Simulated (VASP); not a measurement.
# HfOs (P4mm) in VASP: further runs

HfOs is run at these levels: PBEsol; tasks: single point.

Program: VASP 6.6.1. These are calculated values, not measurements. Logs are shortened: lines on timing, memory, paths and dates and some standing lists are left out, and cuts for length are marked.

## (1) The cell of the first run

Symmetry: P4mm, No. 99, tetragonal system. The conventional cell has a = 3.239 Å, b = 3.239 Å, c = 3.239 Å, α = 90.00°, β = 90.00°, γ = 90.00°. Within 3.7 Å of Hf (site symmetry 4mm) lie 8 Os at 2.79 to 2.82 Å and 6 Hf at 3.24 Å. Within 3.7 Å of Os (site symmetry 4mm) lie 8 Hf at 2.79 to 2.82 Å and 6 Os at 3.24 Å.

## (2) Single point, PBEsol

The input, INCAR:

```
ALGO = Normal
EDIFF = 1E-7
ENCUT = 520
GGA = PS
ISIF = 2
ISMEAR = 1
LASPH = True
LCHARG = False
LREAL = False
LWAVE = False
NBANDS = 16
NELM = 80
PREC = Accurate
SIGMA = 0.1
```

The input, KPOINTS:

```
k-points
0
Gamma
  10 10 10
```

The input, POSCAR:

```
HfOs
1.0
    3.2390000000      0.0000000000      0.0000000000
    0.0000000000      3.2390000000      0.0000000000
    0.0000000000      0.0000000000      3.2390000000
Hf Os
1 1
Direct
    0.0000000000      0.0000000000     -0.0077184316
    0.5000000000      0.5000000000      0.5000000000
```

Potentials or basis: VASP PAW PBE potentials, release 64 (Hf_pv, Os).

Launch:

```console
$ cat potpaw_PBE.64/Hf_pv/POTCAR potpaw_PBE.64/Os/POTCAR > POTCAR
$ mpirun -np 1 vasp_std > vasp.out
```

OUTCAR:

```text
EDIFF = 1E-7
   ENCUT = 520
   GGA = PS
   ISIF = 2
   ISMEAR = 1
   LASPH = True
   LREAL = False
   NELM = 80
   PREC = Accurate

 ion  position               nearest neighbor table
   1  0.000  0.000  0.992-   2 2.79   2 2.79   2 2.79   2 2.79   2 2.82   2 2.82   2 2.82   2 2.82

   2  0.500  0.500  0.500-   1 2.79   1 2.79   1 2.79   1 2.79   1 2.82   1 2.82   1 2.82   1 2.82

  LATTYP: Found a simple cubic cell.
 ALAT       =     3.2390000000

  Lattice vectors:

 A1 = (   3.2390000000,   0.0000000000,   0.0000000000)
 A2 = (   0.0000000000,   3.2390000000,   0.0000000000)
 A3 = (   0.0000000000,   0.0000000000,   3.2390000000)

Analysis of symmetry for initial positions (statically):
=====================================================================
 Subroutine PRICEL returns:
 Original cell was already a primitive cell.

 Routine SETGRP: Setting up the symmetry group for a
 simple cubic supercell.

 Subroutine GETGRP returns: Found  8 space group operations
 (whereof  8 operations were pure point group operations)
 out of a pool of 48 trial point group operations.

The static configuration has the point symmetry C_4v.

Analysis of symmetry for dynamics (positions and initial velocities):
=====================================================================
 Subroutine PRICEL returns:
 Original cell was already a primitive cell.

 Routine SETGRP: Setting up the symmetry group for a
 simple cubic supercell.

 Subroutine GETGRP returns: Found  8 space group operations
 (whereof  8 operations were pure point group operations)
 out of a pool of 48 trial point group operations.

The dynamic configuration has the point symmetry C_4v.

 Subroutine INISYM returns: Found  8 space group operations
 (whereof  8 operations are pure point group operations),
 and found     1 'primitive' translations

----------------------------------------------------------------------------------------

                                     Primitive cell

  volume of cell :      33.9807

  direct lattice vectors                    reciprocal lattice vectors
     3.239000000  0.000000000  0.000000000     0.308737265  0.000000000  0.000000000
     0.000000000  3.239000000  0.000000000     0.000000000  0.308737265  0.000000000
     0.000000000  0.000000000  3.239000000     0.000000000  0.000000000  0.308737265

  length of vectors
     3.239000000  3.239000000  3.239000000     0.308737265  0.308737265  0.308737265

  position of ions in fractional coordinates (direct lattice)
     0.000000000  0.000000000  0.992281568
     0.500000000  0.500000000  0.500000000

  ion indices of the primitive-cell ions
   primitive index   ion index
                 1           1
                 2           2

----------------------------------------------------------------------------------------

 KPOINTS: k-points

Automatic generation of k-mesh.
 Grid dimensions read from file:
 generate k-points for:   10   10   10

 Generating k-lattice:

  Cartesian coordinates                     Fractional coordinates (reciprocal lattice)
     0.030873726  0.000000000  0.000000000     0.100000000  0.000000000  0.000000000
     0.000000000  0.030873726  0.000000000     0.000000000  0.100000000  0.000000000
     0.000000000  0.000000000  0.030873726     0.000000000  0.000000000  0.100000000

  Length of vectors
     0.030873726  0.030873726  0.030873726

  Shift w.r.t. Gamma in fractional coordinates (k-lattice)
     0.000000000  0.000000000  0.000000000

 Subroutine IBZKPT returns following result:
 ===========================================

 Found    126 irreducible k-points:

 Following reciprocal coordinates:
            Coordinates               Weight
  0.000000  0.000000  0.000000      1.000000
  0.100000  0.000000  0.000000      4.000000
  0.000000  0.000000  0.100000      2.000000
  0.200000  0.000000  0.000000      4.000000
  0.000000  0.000000  0.200000      2.000000
  0.300000  0.000000  0.000000      4.000000
[... 16 lines left out ...]
  0.500000  0.100000  0.000000      4.000000
  0.000000  0.500000  0.100000      4.000000
 [... further k-points ...]
   k-points           NKPTS =    126   k-points in BZ     NKDIM =    126   number of bands    NBANDS=     16
   number of dos      NEDOS =    301   number of ions     NIONS =      2
   total plane-waves  NPLWV =  13824
   dimension x,y,z NGX =    24 NGY =   24 NGZ =   24
   dimension x,y,z NGXF=    48 NGYF=   48 NGZF=   48
   ions per type =               1   1
   NGX,Y,Z   is equivalent  to a cutoff of  12.32, 12.32, 12.32 a.u.
   NGXF,Y,Z  is equivalent  to a cutoff of  24.64, 24.64, 24.64 a.u.
 SYSTEM =  unknown system
   PREC   = accura    normal or accurate (medium, high low for compatibility)
   ISTART =      0    job   : 0-new  1-cont  2-samecut
   ICHARG =      2    charge: 1-file 2-atom 10-const
   ISPIN  =      1    spin polarized calculation?
   LNONCOLLINEAR =      F non collinear calculations
   LSORBIT =      F    spin-orbit coupling
   LASPH  =      T    aspherical Exc in radial PAW
   ENCUT  =  520.0 eV  38.22 Ry    6.18 a.u.   6.02  6.02  6.02*2*pi/ulx,y,z
   NELM   =     80;   NELMIN=  2; NELMDL= -5     # of ELM steps
   EDIFF  = 0.1E-06   stopping-criterion for ELM
   LREAL  =      F    real-space projection
   EDIFFG = 0.1E-05   stopping-criterion for IOM
   NSW    =      0    number of steps for IOM
   IBRION =     -1    ionic relax: 0-MD 1-quasi-New 2-CG
   NFREE  =      0    steps in history (QN), initial steepest desc. (CG)
   ISIF   =      2    stress and relaxation
   ISYM   =      2    0-nonsym 1-usesym 2-fastsym
   POTIM  = 0.5000    time-step for ionic-motion
   TEBEG  =    0.0;   TEEND  =   0.0 temperature during run
   PSTRESS=    0.0 pullay stress
   NELECT =      18.0000    total number of electrons
   NUPDOWN=      -1.0000    fix difference up-down
   EMIN   =  10.00;   EMAX   =-10.00  energy-range for DOS
   EFERMI =   0.00;   METHOD = LEGACY
   ISMEAR =     1;   SIGMA  =   0.10  broadening in eV -4-tet -1-fermi 0-gaus
   EFERMI_NEDOS =   21; number of points for ismear=-14 and -15
   IALGO  =     38    algorithm
   IMIX   =      4    mixing-type and parameters
     AMIX     =   0.40;   BMIX     =  1.00
     AMIX_MAG =   1.60;   BMIX_MAG =  1.00
  volume/ion in A,a.u.               =      16.99       114.66
  Fermi-wavevector in a.u.,A,eV,Ry     =   1.324610  2.503150 23.872671  1.754592
  Thomas-Fermi vector in A             =   2.454132
   LORBIT       =      0    0 simple, 1 ext, 2 COOP (PROOUT), +10 PAW based schemes
   GGA     = PS    functional components
   LHFCALC =     F    Hartree Fock is set to
   AEXX    =    0.0000 exact exchange contribution
   IVDW    =     0    specifies the selected vdW correction
   LEPSILON=     F    determine dielectric tensor
   LRPA    =     F    only Hartree local field effects (RPA)
 non-spin polarized calculation
 Methfessel and Paxton  Order N= 1 SIGMA  =   0.10
  energy-cutoff  :      520.00
  volume of cell :       33.98
 maximum number of plane-waves:       934
   NGX = 13   NGY = 13   NGZ = 13

 number of electron      18.0000001 magnetization

 Free energy of the ion-electron system (eV)
  ---------------------------------------------------
  ext. energy  EPLUGINS =         0.00000000
  ---------------------------------------------------
  free energy    TOTEN  =       -24.13158728 eV

  energy without entropy =      -24.13072030  energy(sigma->0) =      -24.13129829

 E-fermi :   6.9915     XC(G=0): -12.8720

 val. band max:        6.9328148089   @ k =   0.4000   0.1000   0.0000
 cond. band min:       7.0012575490   @ k =   0.1000   0.5000   0.4000
 fundamental gap:      0.0684427401
 Fermi energy:         6.9915214053

 k-point     1 :       0.0000    0.0000    0.0000
  band No.  band energies     occupation
      1     -23.3369      2.00000
      2     -23.3365      2.00000
      3     -23.3365      2.00000
      4      -2.0961      2.00000
      5       1.6095      2.00000
      6       1.6127      2.00000
[... 8 lines left out ...]
     15      15.0123      0.00000
     16      15.0126      0.00000

 k-point     2 :       0.1000    0.0000    0.0000
  band No.  band energies     occupation
      1     -23.3769      2.00000
      2     -23.3354      2.00000
      3     -23.3350      2.00000
      4      -1.8660      2.00000
      5       1.7178      2.00000
      6       1.7798      2.00000
[... 8 lines left out ...]
     15      14.2354      0.00000
     16      16.3379      0.00000

 k-point     3 :       0.0000    0.0000    0.1000
  band No.  band energies     occupation
      1     -23.3773      2.00000
      2     -23.3350      2.00000
      3     -23.3350      2.00000
      4      -1.8661      2.00000
      5       1.7156      2.00000
      6       1.7820      2.00000
[... 8 lines left out ...]
     15      14.2460      0.00000
     16      16.3351      0.00000

 k-point     4 :       0.2000    0.0000    0.0000
  band No.  band energies     occupation
      1     -23.4810      2.00000
      2     -23.3315      2.00000
      3     -23.3311      2.00000
      4      -1.2051      2.00000
      5       2.0270      2.00000
      6       2.2194      2.00000
[... 8 lines left out ...]
     15      12.8657      0.00000
     16      18.4920      0.00000

 k-point     5 :       0.0000    0.0000    0.2000
  band No.  band energies     occupation
      1     -23.4814      2.00000
      2     -23.3311      2.00000
      3     -23.3311      2.00000
      4      -1.2052      2.00000
      5       2.0251      2.00000
      6       2.2214      2.00000
[... 8 lines left out ...]
     15      12.8768      0.00000
     16      18.4888      0.00000

 k-point     6 :       0.3000    0.0000    0.0000
  band No.  band energies     occupation
      1     -23.6068      2.00000
      2     -23.3265      2.00000
      3     -23.3262      2.00000
      4      -0.2005      2.00000
      5       2.5054      2.00000
      6       2.7004      2.00000
[... 8 lines left out ...]
     15      12.3178      0.00000
     16      19.9728      0.00000

 k-point     7 :       0.0000    0.0000    0.3000
  band No.  band energies     occupation
      1     -23.6071      2.00000
      2     -23.3262      2.00000
      3     -23.3262      2.00000
      4      -0.2009      2.00000
      5       2.5040      2.00000
      6       2.7020      2.00000
[... 8 lines left out ...]
     15      12.3261      0.00000
     16      19.9728      0.00000

 k-point     8 :       0.4000    0.0000    0.0000
  band No.  band energies     occupation
      1     -23.7063      2.00000
      2     -23.3226      2.00000
      3     -23.3223      2.00000
      4       0.9861      2.00000
      5       2.8165      2.00000
      6       3.0492      2.00000
[... 8 lines left out ...]
     15      12.7497      0.00000
     16      19.9709      0.00000

 k-point     9 :       0.0000    0.0000    0.4000
  band No.  band energies     occupation
      1     -23.7067      2.00000
      2     -23.3222      2.00000
      3     -23.3222      2.00000
      4       0.9853      2.00000
      5       2.8176      2.00000
      6       3.0476      2.00000
[... 8 lines left out ...]
     15      12.7549      0.00000
     16      19.9709      0.00000
[... 172 lines left out ...]
 k-point    19 :       0.1000    0.0000    0.3000
  band No.  band energies     occupation
      1     -23.6016      2.00000
      2     -23.3615      2.00000
      3     -23.3230      2.00000
      4      -0.0564      2.00000
      5       2.5515      2.00000
      6       2.8524      2.00000
[... 8 lines left out ...]
     15      12.7976      0.00000
     16      19.5015      0.00000

 k-point    20 :       0.4000    0.1000    0.0000
  band No.  band energies     occupation
      1     -23.6990      2.00000
      2     -23.3562      2.00000
      3     -23.3188      2.00000
      4       1.0552      2.00000
      5       2.7673      2.00000
      6       3.1786      2.00000
[... 8 lines left out ...]
     15      12.8809      0.00000
     16      19.9568      0.00000

 k-point    21 :       0.0000    0.4000    0.1000
  band No.  band energies     occupation
      1     -23.6990      2.00000
      2     -23.3565      2.00000
      3     -23.3185      2.00000
      4       1.0552      2.00000
      5       2.7669      2.00000
      6       3.1789      2.00000
[... 8 lines left out ...]
     15      12.8811      0.00000
     16      19.9567      0.00000

 k-point    22 :       0.1000    0.0000    0.4000
  band No.  band energies     occupation
      1     -23.6994      2.00000
      2     -23.3561      2.00000
      3     -23.3185      2.00000
      4       1.0546      2.00000
      5       2.7673      2.00000
      6       3.1778      2.00000
[... 8 lines left out ...]
     15      12.8854      0.00000
     16      19.9568      0.00000

 k-point    23 :       0.5000    0.1000    0.0000
  band No.  band energies     occupation
      1     -23.7359      2.00000
      2     -23.3541      2.00000
      3     -23.3170      2.00000
      4       1.8921      2.00000
      5       2.3833      2.00000
      6       3.3954      2.00000
[... 8 lines left out ...]
     15      13.1342      0.00000
     16      19.9568      0.00000

 k-point    24 :       0.0000    0.5000    0.1000
  band No.  band energies     occupation
      1     -23.7359      2.00000
      2     -23.3544      2.00000
      3     -23.3168      2.00000
      4       1.8919      2.00000
      5       2.3833      2.00000
      6       3.3958      2.00000
[... 8 lines left out ...]
     15      13.1342      0.00000
     16      19.9568      0.00000

 [... further k-points ...]
[... 5 lines left out ...]
  --------------------------------------------------------------------------------------
  -------------------------------------------------------------------------------------
  Total       -0.9543168     -0.9543168     -0.9571129      0.0000000      0.0000000      0.0000000
  in kB      -44.9956270    -44.9956270    -45.1274607      0.0000000      0.0000000      0.0000000
  external PRESSURE =     -45.0395715 kB  Pullay stress =       0.0000000 kB

 VOLUME and BASIS-vectors are now :
 -----------------------------------------------------------------------------
  energy-cutoff  :      520.00
  volume of cell :       33.98
      direct lattice vectors                 reciprocal lattice vectors
     3.239000000  0.000000000  0.000000000     0.308737265  0.000000000  0.000000000
     0.000000000  3.239000000  0.000000000     0.000000000  0.308737265  0.000000000
     0.000000000  0.000000000  3.239000000     0.000000000  0.000000000  0.308737265

 POSITION                                       TOTAL-FORCE (eV/Angst)
 -----------------------------------------------------------------------------------
      0.00000      0.00000      3.21400         0.000000      0.000000      0.201192
      1.61950      1.61950      1.61950         0.000000      0.000000     -0.201192
 -----------------------------------------------------------------------------------
    total drift:                                0.000000      0.000000      0.000095

  FREE ENERGIE OF THE ION-ELECTRON SYSTEM (eV)
  ---------------------------------------------------
  free  energy   TOTEN  =       -24.1315872834 eV

  energy  without entropy=      -24.1307203033  energy(sigma->0) =      -24.13129829
```

It used 120 s of CPU time on 1 thread of AMD EPYC 7R13 Processor (Zen 3), with other jobs on the host.

Results:

```yaml
Free_energy: -24.1316 eV
Pressure: -4.5 GPa
Largest_force: 0.201 eV/Å
Band_gap_on_the_k_mesh: zero (band 9 reaches 7.61 eV, above the bottom of band 10 at 6.27 eV)
```

Forces on the atoms (eV/Å):
```
Hf   0.000  0.000  0.201
Os   0.000  0.000 -0.201
```

Caveat: the PAW data sets were made with another functional, which shifts forces and pressure a little; spin-orbit coupling is left out, which moves the levels of the heavy elements.

(Part 1 of 2 ends here.)
